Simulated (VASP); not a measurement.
# HfOs (P4/mmm) in VASP: notebook

Runs on HfOs. Level: PBEsol. Tasks: electric field gradients.

Everything below comes from runs of VASP 6.6.1. Logs are shortened: lines on timing, memory, paths and dates and some standing lists are left out, and cuts for length are marked.

**1. The cell of the first run**

It takes space group P4/mmm (No. 123, tetragonal). The conventional cell has a = 3.174 Å, b = 3.174 Å, c = 3.239 Å, α = 90.00°, β = 90.00°, γ = 90.00°. Within 3.6 Å of Hf (site symmetry 4/mmm) lie 8 Os at 2.77 Å and 6 Hf at 3.17 to 3.24 Å. Within 3.6 Å of Os (site symmetry 4/mmm) lie 8 Hf at 2.77 Å and 6 Os at 3.17 to 3.24 Å.

**2. Electric field gradients, PBEsol (equal xx and yy strain of -2 %)**

INCAR reads:

```
PREC     = Accurate       # precision mode
ENCUT    = 520            # plane-wave cutoff, eV
EDIFF    = 1E-8           # SCF threshold, eV
ISMEAR   = -1             # smearing method
SIGMA    = 0.05           # smearing width, eV
LREAL    = F              # projectors in reciprocal space
LASPH    = T              # aspherical terms in the spheres
NELM     = 60             # most SCF steps
ALGO     = Normal         # electronic algorithm
ISIF     = 2              # what is computed and relaxed
LWAVE    = F              # write WAVECAR
LCHARG   = F              # write CHGCAR
GGA      = PS             # functional
LEFG     = T            
NBANDS   = 16             # bands
```

KPOINTS reads:

```
regular mesh
0
Gamma
  10 10 10
```

POSCAR reads:

```
HfOs
1.0
    3.1742200000      0.0000000000      0.0000000000
    0.0000000000      3.1742200000      0.0000000000
    0.0000000000      0.0000000000      3.2390000000
Hf Os
1 1
Direct
    0.0000000000      0.0000000000      0.0000000000
    0.5000000000      0.5000000000      0.5000000000
```

Potentials or basis: VASP PAW PBE potentials, release 64 (Hf_pv, Os).

Run with:

```bash
> cat potpaw_PBE.64/Hf_pv/POTCAR potpaw_PBE.64/Os/POTCAR > POTCAR
> mpirun -np 1 vasp_std > vasp.out
```

OUTCAR:

```text
PREC = Accurate
   ENCUT = 520
   EDIFF = 1E-8
   ISMEAR = -1
   LREAL = F
   LASPH = T
   NELM = 60
   ISIF = 2
   GGA = PS

 ion  position               nearest neighbor table
   1  0.000  0.000  0.000-   2 2.77   2 2.77   2 2.77   2 2.77   2 2.77   2 2.77   2 2.77   2 2.77

   2  0.500  0.500  0.500-   1 2.77   1 2.77   1 2.77   1 2.77   1 2.77   1 2.77   1 2.77   1 2.77

  LATTYP: Found a simple tetragonal cell.
 ALAT       =     3.1742200000
 C/A-ratio  =     1.0204081633

  Lattice vectors:

 A1 = (   3.1742200000,   0.0000000000,   0.0000000000)
 A2 = (   0.0000000000,   3.1742200000,   0.0000000000)
 A3 = (   0.0000000000,   0.0000000000,   3.2390000000)

Analysis of symmetry for initial positions (statically):
=====================================================================
 Subroutine PRICEL returns:
 Original cell was already a primitive cell.

 Routine SETGRP: Setting up the symmetry group for a
 simple tetragonal supercell.

 Subroutine GETGRP returns: Found 16 space group operations
 (whereof 16 operations were pure point group operations)
 out of a pool of 16 trial point group operations.

The static configuration has the point symmetry D_4h.

Analysis of symmetry for dynamics (positions and initial velocities):
=====================================================================
 Subroutine PRICEL returns:
 Original cell was already a primitive cell.

 Routine SETGRP: Setting up the symmetry group for a
 simple tetragonal supercell.

 Subroutine GETGRP returns: Found 16 space group operations
 (whereof 16 operations were pure point group operations)
 out of a pool of 16 trial point group operations.

The dynamic configuration has the point symmetry D_4h.

 Subroutine INISYM returns: Found 16 space group operations
 (whereof 16 operations are pure point group operations),
 and found     1 'primitive' translations

----------------------------------------------------------------------------------------

                                     Primitive cell

  volume of cell :      32.6351

  direct lattice vectors                    reciprocal lattice vectors
     3.174220000  0.000000000  0.000000000     0.315038025  0.000000000  0.000000000
     0.000000000  3.174220000  0.000000000     0.000000000  0.315038025  0.000000000
     0.000000000  0.000000000  3.239000000     0.000000000  0.000000000  0.308737265

  length of vectors
     3.174220000  3.174220000  3.239000000     0.315038025  0.315038025  0.308737265

  position of ions in fractional coordinates (direct lattice)
     0.000000000  0.000000000  0.000000000
     0.500000000  0.500000000  0.500000000

  ion indices of the primitive-cell ions
   primitive index   ion index
                 1           1
                 2           2

----------------------------------------------------------------------------------------

 KPOINTS: regular mesh

Automatic generation of k-mesh.
 Grid dimensions read from file:
 generate k-points for:   10   10   10

 Generating k-lattice:

  Cartesian coordinates                     Fractional coordinates (reciprocal lattice)
     0.031503803  0.000000000  0.000000000     0.100000000  0.000000000  0.000000000
     0.000000000  0.031503803  0.000000000     0.000000000  0.100000000  0.000000000
     0.000000000  0.000000000  0.030873726     0.000000000  0.000000000  0.100000000

  Length of vectors
     0.031503803  0.031503803  0.030873726

  Shift w.r.t. Gamma in fractional coordinates (k-lattice)
     0.000000000  0.000000000  0.000000000

 Subroutine IBZKPT returns following result:
 ===========================================

 Found    126 irreducible k-points:

 Following reciprocal coordinates:
            Coordinates               Weight
  0.000000  0.000000  0.000000      1.000000
  0.100000  0.000000  0.000000      4.000000
  0.200000  0.000000  0.000000      4.000000
  0.300000  0.000000  0.000000      4.000000
  0.400000  0.000000  0.000000      4.000000
  0.500000  0.000000  0.000000      2.000000
[... 16 lines left out ...]
  0.100000  0.000000  0.100000      8.000000
  0.200000  0.000000  0.100000      8.000000
 [... further k-points ...]
   k-points           NKPTS =    126   k-points in BZ     NKDIM =    126   number of bands    NBANDS=     16
   number of dos      NEDOS =    301   number of ions     NIONS =      2
   total plane-waves  NPLWV =  13824
   dimension x,y,z NGX =    24 NGY =   24 NGZ =   24
   dimension x,y,z NGXF=    48 NGYF=   48 NGZF=   48
   ions per type =               1   1
   NGX,Y,Z   is equivalent  to a cutoff of  12.57, 12.57, 12.32 a.u.
   NGXF,Y,Z  is equivalent  to a cutoff of  25.14, 25.14, 24.64 a.u.
 SYSTEM =  unknown system
   PREC   = accura    normal or accurate (medium, high low for compatibility)
   ISTART =      0    job   : 0-new  1-cont  2-samecut
   ICHARG =      2    charge: 1-file 2-atom 10-const
   ISPIN  =      1    spin polarized calculation?
   LNONCOLLINEAR =      F non collinear calculations
   LSORBIT =      F    spin-orbit coupling
   LASPH  =      T    aspherical Exc in radial PAW
   ENCUT  =  520.0 eV  38.22 Ry    6.18 a.u.   5.90  5.90  6.02*2*pi/ulx,y,z
   NELM   =     60;   NELMIN=  2; NELMDL= -5     # of ELM steps
   EDIFF  = 0.1E-07   stopping-criterion for ELM
   LREAL  =      F    real-space projection
   EDIFFG = 0.1E-06   stopping-criterion for IOM
   NSW    =      0    number of steps for IOM
   IBRION =     -1    ionic relax: 0-MD 1-quasi-New 2-CG
   NFREE  =      0    steps in history (QN), initial steepest desc. (CG)
   ISIF   =      2    stress and relaxation
   ISYM   =      2    0-nonsym 1-usesym 2-fastsym
   POTIM  = 0.5000    time-step for ionic-motion
   TEBEG  =    0.0;   TEEND  =   0.0 temperature during run
   PSTRESS=    0.0 pullay stress
   NELECT =      18.0000    total number of electrons
   NUPDOWN=      -1.0000    fix difference up-down
   EMIN   =  10.00;   EMAX   =-10.00  energy-range for DOS
   EFERMI =   0.00;   METHOD = LEGACY
   ISMEAR =    -1;   SIGMA  =   0.05  broadening in eV -4-tet -1-fermi 0-gaus
   EFERMI_NEDOS =   21; number of points for ismear=-14 and -15
   IALGO  =     38    algorithm
   IMIX   =      4    mixing-type and parameters
     AMIX     =   0.40;   BMIX     =  1.00
     AMIX_MAG =   1.60;   BMIX_MAG =  1.00
  volume/ion in A,a.u.               =      16.32       110.12
  Fermi-wavevector in a.u.,A,eV,Ry     =   1.342571  2.537092 24.524467  1.802497
  Thomas-Fermi vector in A             =   2.470714
   LORBIT       =      0    0 simple, 1 ext, 2 COOP (PROOUT), +10 PAW based schemes
   GGA     = PS    functional components
   LHFCALC =     F    Hartree Fock is set to
   AEXX    =    0.0000 exact exchange contribution
   IVDW    =     0    specifies the selected vdW correction
   LEPSILON=     F    determine dielectric tensor
   LRPA    =     F    only Hartree local field effects (RPA)
 non-spin polarized calculation
  energy-cutoff  :      520.00
  volume of cell :       32.64
 maximum number of plane-waves:       912
 NGX is ok and might be reduce to    24
   NGX = 11   NGY = 11   NGZ = 13

 number of electron      17.9999999 magnetization

 Free energy of the ion-electron system (eV)
  ---------------------------------------------------
  ext. energy  EPLUGINS =         0.00000000
  ---------------------------------------------------
  free energy    TOTEN  =       -24.12466914 eV

  energy without entropy =      -24.12206102  energy(sigma->0) =      -24.12336508

 E-fermi :   7.4096     XC(G=0): -13.0856

 val. band max:        7.3712145724   @ k =   0.1000   0.1000   0.5000
 cond. band min:       7.4133218282   @ k =   0.5000   0.1000   0.1000
 fundamental gap:      0.0421072558
 Fermi energy:         7.4095510905

 k-point     1 :       0.0000    0.0000    0.0000
  band No.  band energies     occupation
      1     -22.8175      2.00000
      2     -22.7917      2.00000
      3     -22.7917      2.00000
      4      -1.8974      2.00000
      5       1.6901      2.00000
      6       1.7523      2.00000
[... 8 lines left out ...]
     15      15.3909      0.00000
     16      15.9390      0.00000
[... 419 lines left out ...]
 k-point    24 :       0.2000    0.0000    0.1000
  band No.  band energies     occupation
      1     -22.9677      2.00000
      2     -22.8490      2.00000
      3     -22.7826      2.00000
      4      -0.7544      2.00000
      5       2.2690      2.00000
      6       2.5528      2.00000
[... 8 lines left out ...]
     15      14.5399      0.00000
     16      18.3379      0.00000

 [... further k-points ...]

------------------------ aborting loop because EDIFF is reached ----------------------------------------

  FORCE on cell =-STRESS in cart. coord.  units (eV):
  Direction    XX          YY          ZZ          XY          YZ          ZX
  --------------------------------------------------------------------------------------
  -------------------------------------------------------------------------------------
  Total        1.5484613      1.5484613      0.2234318      0.0000000      0.0000000     -0.0000000
  in kB       76.0196620     76.0196620     10.9690907      0.0000000      0.0000000     -0.0000000
  external PRESSURE =      54.3361382 kB  Pullay stress =       0.0000000 kB

 VOLUME and BASIS-vectors are now :
 -----------------------------------------------------------------------------
  energy-cutoff  :      520.00
  volume of cell :       32.64
      direct lattice vectors                 reciprocal lattice vectors
     3.174220000  0.000000000  0.000000000     0.315038025  0.000000000  0.000000000
     0.000000000  3.174220000  0.000000000     0.000000000  0.315038025  0.000000000
     0.000000000  0.000000000  3.239000000     0.000000000  0.000000000  0.308737265

 POSITION                                       TOTAL-FORCE (eV/Angst)
 -----------------------------------------------------------------------------------
      0.00000      0.00000      0.00000         0.000000      0.000000      0.000000
      1.58711      1.58711      1.61950         0.000000      0.000000      0.000000
 -----------------------------------------------------------------------------------
    total drift:                                0.000000      0.000000     -0.000000

  FREE ENERGIE OF THE ION-ELECTRON SYSTEM (eV)
  ---------------------------------------------------
  free  energy   TOTEN  =       -24.1246691408 eV

  energy  without entropy=      -24.1220610179  energy(sigma->0) =      -24.12336508

 Electric field gradients (V/A^2)
---------------------------------------------------------------------
 ion       V_xx      V_yy      V_zz      V_xy      V_xz      V_yz
---------------------------------------------------------------------
   1       1.256     1.256    -2.512    -0.000    -0.000     0.000
   2     -28.113   -28.113    56.226     0.000    -0.000     0.000
---------------------------------------------------------------------

 Electric field gradients after diagonalization (V/A^2)
 (convention: |V_zz| > |V_xx| > |V_yy|)
----------------------------------------------------------------------
 ion       V_xx      V_yy      V_zz     asymmetry (V_yy - V_xx)/ V_zz
----------------------------------------------------------------------
   1       1.256     1.256    -2.512       0.000
   2     -28.113   -28.113    56.226       0.000
----------------------------------------------------------------------

           NMR quadrupolar parameters

 Cq : quadrupolar parameter    Cq=e*Q*V_zz/h
 eta: asymmetry parameters     (V_yy - V_xx)/ V_zz
 Q  : nuclear electric quadrupole moment in mb (millibarn)
----------------------------------------------------------------------
 ion       Cq(MHz)       eta       Q (mb)
----------------------------------------------------------------------
   1      -0.006       0.000       1.000
   2       0.136       0.000       1.000
----------------------------------------------------------------------
```

Wall time 17 s (1 thread of Intel Xeon 6975P-C (Granite Rapids), shared host); peak memory 0.19 GiB.

Results:

- Free energy: -24.1247 eV
- Pressure: 5.4 GPa
- Band gap on the k mesh: zero (bands 9 and 10 overlap by 1.67 eV)
- Largest electric field gradient by atom: Hf -2.5; Os +56.2 V/Å²

Stress tensor (GPa, compression positive):
```
7.60 0.00 0.00
0.00 7.60 0.00
0.00 0.00 1.10
```

Electric field gradients, principal values (V/Å²):
```tsv
atom	least	middle	greatest (by size)
1 Hf	1.256	1.256	-2.512
2 Os	-28.113	-28.113	56.226
```

Caveat: the cell differs from its parent crystal (equal xx and yy strain of -2 %); the pressure is far from zero, so the cell isn’t at rest at this level; without QUAD_EFG the Cq values of the log hold for a quadrupole moment of 1 mb, not for the nuclei; the potentials were made for another functional, which shifts forces and pressure; spin-orbit coupling is left out, which moves the levels of the heavy elements.

(Part 1 of 3 ends here.)
